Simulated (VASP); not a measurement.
Input of a VASP 6.6.1 run:

INCAR

```
PREC = Accurate
ENCUT = 520
EDIFF = 1E-6
ISMEAR = 0
SIGMA = 0.1
LREAL = False
LASPH = True
NELM = 80
ALGO = Normal
ISIF = 2
LWAVE = False
LCHARG = False
GGA = PE
NBANDS = 17
```

KPOINTS

```
regular mesh
0
Gamma
  6 6 6
```

Contents of POSCAR:

```
TiBe3
1.0
    0.0000000000      2.6644060800      2.6644060800
    2.6644060800      0.0000000000      2.6644060800
    2.6644060800      2.6644060800      0.0000000000
Ti Be
1 3
Direct
    0.0000000000      0.0000000000      0.0000000000
    0.7500000000      0.7500000000      0.7500000000
    0.2500000000      0.2500000000      0.2500000000
    0.5000000000      0.5000000000      0.5000000000
```

Potentials or basis: VASP PAW PBE potentials, release 64 (Ti_sv, Be).

Run with:

```bash
$ cat potpaw_PBE.64/Ti_sv/POTCAR potpaw_PBE.64/Be/POTCAR > POTCAR
$ mpirun -np 1 vasp_std > vasp.out
```

(1) Predict the band gap on the k mesh.

(2) What does it give for the pressure?

Results:

(1) none (metal or under the smearing width).

(2) 10.6 GPa.

Timing: the PBE single point behind this (4 atoms in its input) took 7.4 s (wall time) on one MPI rank of Intel Xeon 6975P-C (Granite Rapids). The host was shared, so the time is rough.
